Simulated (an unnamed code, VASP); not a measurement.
# HCl in two plane-wave programs, part 2 of 2

One calculation is typed for both programs; each brings its own data sets. How far apart do they land? The cell is taken from a series of runs on this material, whose earlier steps may have relaxed, scaled, displaced or heated it; both programs get it as it stands.

VASP 6.6.1 and the unnamed code.

So far: Set-up; VASP: G0W0 gap, LDA.

## 3. The unnamed code: G0W0 gap, LDA

Level of this step: the unnamed code beside VASP: G0W0 on Kohn-Sham DFT, plane waves, LDA (unnamed code).

Unnamed-code runs on norm-conserving files, of PseudoDojo where its log says so.

The same cell, functional (in two slightly different forms) and mesh now go to the unnamed code.

Input file input.yaml:

```yaml
crystal:
  lattice:
    - [-2.125369, 2.874181, 2.171904]
    - [2.125369, -2.874181, 2.171904]
    - [2.125369, 2.874181, -2.171904]
  atoms:
    - { symbol: H, position: [0.686524, 0.686524, 0.0] }
    - { symbol: Cl, position: [0.981476, 0.981476, 0.0] }
kpoints:
  mp_grid: { grid: [4, 4, 4] }
hamiltonian:
  xc: lda
  pseudopotentials: { kind: nc, accuracy: standard }
scf:
  occupations: { method: fixed }
gw:
  n_empty_bands: 64
  ecut_chi: 141.5
  qp_bands: [v2, c2]
  qp_kpoints: [[0.0, 0.0, 0.0]]
  screening: { model: contour_deformation }
  pair_densities: pseudo
basis:
  ecutwfc: 843.55
```

Launch:

```sh
$ dft run input.yaml --threads 4 --pin off --max-ram 5529MiB --backend cpu --events-out ev --progress --plain --runs-dir out
```

What it wrote:

```text
Warning: basis.ecutwfc = 843.55 eV is below the records' recommended 1006.821291 eV, and the density's cutoff is lower with it unless basis.ecutrho_ratio is high enough to keep the records' density cutoff: compare with a run at a higher cutoff
Engine: dft, x86_64-unknown-linux-gnu
Pseudopotentials: kind: nc
Pseudopotential: H, nc, valence charge 1, recommended cutoff 1006.821291 eV (normal), H.nc.paw (PseudoDojo's, or run here from an input of PseudoDojo's; its table is named by hamiltonian.pseudopotentials.accuracy)
Pseudopotential: Cl, nc, valence charge 7, recommended cutoff 761.918815 eV (normal), Cl.nc.paw (PseudoDojo's, or run here from an input of PseudoDojo's; its table is named by hamiltonian.pseudopotentials.accuracy)
Functional definition: SPW92
  exchange = slater_x
  correlation = pw_c
Crystal: 2 atoms, lattice volume = 53.070 Å³
Basis set: ecut = 843.55 eV, 2929 PW (Γ)
Bands: 8, of which v1, the nominal top of the filled ones, is band 4 counted from 1 (3 counted from 0)
Symmetry: 4 space group operations
Space group: Imm2 (ITA 44), of the structure as read, at distance tolerance 3.8e-5 Å
k-points: 18 of 64 (time reversal used)
Non-local potential: H, projectors of the file, l = 0: 2, l = 1: 1
Non-local potential: Cl, projectors of the file, l = 0: 2, l = 1: 2, l = 2: 2
Initial density: superposition of atomic densities (chi_scale 0.1, normalization cell, long waves kept (reshape's long-wave potential 0.02 eV rms))
Initial wavefunctions: pseudopotential atomic-orbital guess
Functional: x = slater, c = lda
SCF iter   1: F=—  HF=-462.764396 eV  |F-HF|=—  |Δ(HF+E_count)|=         —  Δρ=3.85e-2  dr2=6.44e-1  ethr=3.10e-3  ⟨swp⟩=5.1  Hψ=1188  notcnv=0  defer=8
preconditioner: auto → none  [insulator: Δε(μ)=5.267 eV  Ē_g=14.521 eV  n_scr=8 (ndim 8)  ℏωp=14.4 eV  f_vac=0.085  ε∞_Penn≈2.0]
SCF iter   2: F=—  HF=-462.558521 eV  |F-HF|=—  |Δ(HF+E_count)|=   2.06e-1  Δρ=1.54e-2  dr2=5.88e-2  ethr=3.10e-3  ⟨swp⟩=3.6  Hψ=414  notcnv=0  defer=34
SCF iter   3: F=—  HF=-462.546025 eV  |F-HF|=—  |Δ(HF+E_count)|=   1.25e-2  Δρ=4.40e-3  dr2=5.63e-3  ethr=7.35e-4  ⟨swp⟩=1.1  Hψ=145  notcnv=0  defer=32
SCF iter   4: F=—  HF=-462.545208 eV  |F-HF|=—  |Δ(HF+E_count)|=   8.17e-4  Δρ=4.57e-4  dr2=7.63e-5  ethr=7.03e-5  ⟨swp⟩=3.0  Hψ=235  notcnv=0  defer=35
SCF iter   5: F=—  HF=-462.545210 eV  |F-HF|=—  |Δ(HF+E_count)|=   1.80e-6  Δρ=1.70e-4  dr2=2.14e-5  ethr=9.53e-7  ⟨swp⟩=2.6  Hψ=235  notcnv=0  defer=36
SCF iter   6: F=—  HF=-462.545203 eV  |F-HF|=—  |Δ(HF+E_count)|=   6.80e-6  Δρ=2.66e-5  dr2=1.28e-7  ethr=2.68e-7  ⟨swp⟩=2.6  Hψ=214  notcnv=0  defer=36
SCF iter   7: F=-462.545203 eV  HF=-462.545203 eV  |F-HF|=8.38e-9  |Δ(HF+E_count)|=   3.01e-8  Δρ=8.18e-6  dr2=1.86e-8  ethr=1.25e-9  ⟨swp⟩=7.3  Hψ=1061  notcnv=0
SCF 1 converged in 7 iterations: F = -462.545203 eV  dr2 = 1.86e-8
NSCF: frozen V_eff on 18 k-points
G₀W₀ screening: q 1/18
[... further progress lines ...]
NSCF: frozen V_eff on 1 k-points
NSCF: frozen V_eff on 1 k-points
[...]
SCF converged after 7 iterations
Free energy (F): -462.545203 eV
Harris-Foulkes:  -462.545203 eV  (|F-HF|=8.38e-9)
Internal energy: -462.545203 eV  (E = F + TS)
E sigma→0 (E₀):  -462.545203 eV
Fermi energy:    -3.413914 eV
--- Per-component energies (eV) ---
  E_band       = -64.518485
  E_kinetic    = 164.496715
  E_local      = -405.419701  (includes V_loc(G=0)·N_el)
  E_nonlocal   = 59.367829
  E_hartree    = 117.218988
  E_xc         = -129.176255
  E_vxc        = -117.401694  (∫ρ·V_xc dr)
  E_ewald      = -269.032780
  E_smearing   = -0.000000  (= −TS)
  E_closure    = -0.000000  (closes the sum)
  Σ components = -462.545203   (vs F -462.545203, Δ=0.00e0)
--- Band table (eV; the first three rows and the last of 18) ---
  k-point 0: bands = ["-17.0900", "-7.1442", "-3.4234", "-3.4139", "1.3897", "5.1522", "8.0750", "8.9715"]
  k-point 1: bands = ["-17.0280", "-7.1941", "-4.0375", "-3.4662", "2.0215", "5.4114", "7.9718", "8.1552"]
  k-point 2: bands = ["-16.9643", "-7.2424", "-4.5368", "-3.5108", "2.2440", "6.6695", "6.8946", "7.6955"]
  k-point 17: bands = ["-16.9053", "-7.4105", "-4.4255", "-3.8256", "1.9825", "5.5484", "8.0703", "10.7859"]
--- G₀W₀: contour deformation, 5 samples at zero and on the imaginary axis and 2 off it, 64 q-points, 64 empty bands' worth ---
  eigenvalues of the whole cell's RPA ε∞ on this k-mesh (on a slab, of 1 + 4πα/V) = 1.7646, 1.7834, 1.8205; static W/v taken at q = 0 is 0.558877
    ik  band        ε_KS         Σx   Σc(E_QP)       V_xc       Z   E_QP_lin       E_QP  E_QP is
     0     3     -3.4234   -19.1427     2.3249   -14.1896  0.8152    -6.1366    -6.0516  root
     0     4     -3.4139   -19.1519     2.3319   -14.1839  0.8153    -6.1356    -6.0501  root
     0     5      1.3897    -3.2440    -2.5981    -7.4808  0.8748     3.0482     3.0284  root
     0     6      5.1522    -4.3367    -2.8634    -9.3042  0.8573     7.3065     7.2563  root
```

Run time: 6.1 s. Hardware: 4 threads of Intel Xeon Platinum 8488C (Sapphire Rapids), shared host; peak memory 0.51 GiB.

Reading the cycles: dr2 is the Hartree energy of the density residual (eV), the measure of convergence; HF is the Harris–Foulkes estimate of the energy, which meets the free energy F at convergence.

## 4. Side by side

Known differences besides the potentials themselves: the two LDA forms differ slightly; fixed occupations in the unnamed code, narrow Gaussian smearing in VASP; the cutoff is 843.55 eV in the unnamed code and 320 eV in VASP; VASP's log shows a relativistic correction to its local exchange, the unnamed code's none; the unnamed code integrates over frequency by contour deformation, VASP on a grid of NOMEGA points; the unnamed code's G0W0 levels solve the quasiparticle equation, VASP's are linearised; the unnamed code's log warns that its cutoff lies below the recommended one. Total energies have different zeros and are not compared.

The two programs side by side:

| quantity | unnamed code | VASP | difference |
| --- | --- | --- | --- |
| G0W0 gap on the mesh (eV) | 9.08 | 8.86 | +0.22 |
| Kohn-Sham gap under it (eV) | 4.80 | 4.81 | 0.00 |

## 5. What came out

| Property | Result |
| --- | --- |
| difference in G0W0 gap on the mesh (G0W0 gap, LDA) | 0.22 eV |

What this shows: The difference in G0W0 gap on the mesh is 0.22 eV (G0W0 gap, LDA). What causes the difference of the G0W0 gap, LDA pair stays open here. Such differences can come from data sets, numerical settings and the points named under the comparisons, not from the functional's error against experiment.

[Lines on the potential files, build, host, timing and source positions are cut from VASP's logs without a mark.]

[Logs are printed without paths, hosts, clocks, repeated set-up lines and the standing remarks that a program may print on its own settings, such as how far it seeks lower states.]

[Hosts, paths, dates, database ids (printed as entryN), source tags and the programs' standing remarks are cut or masked in the printed files.]

[VASP runs that did not converge can be left out without a line of their own.]
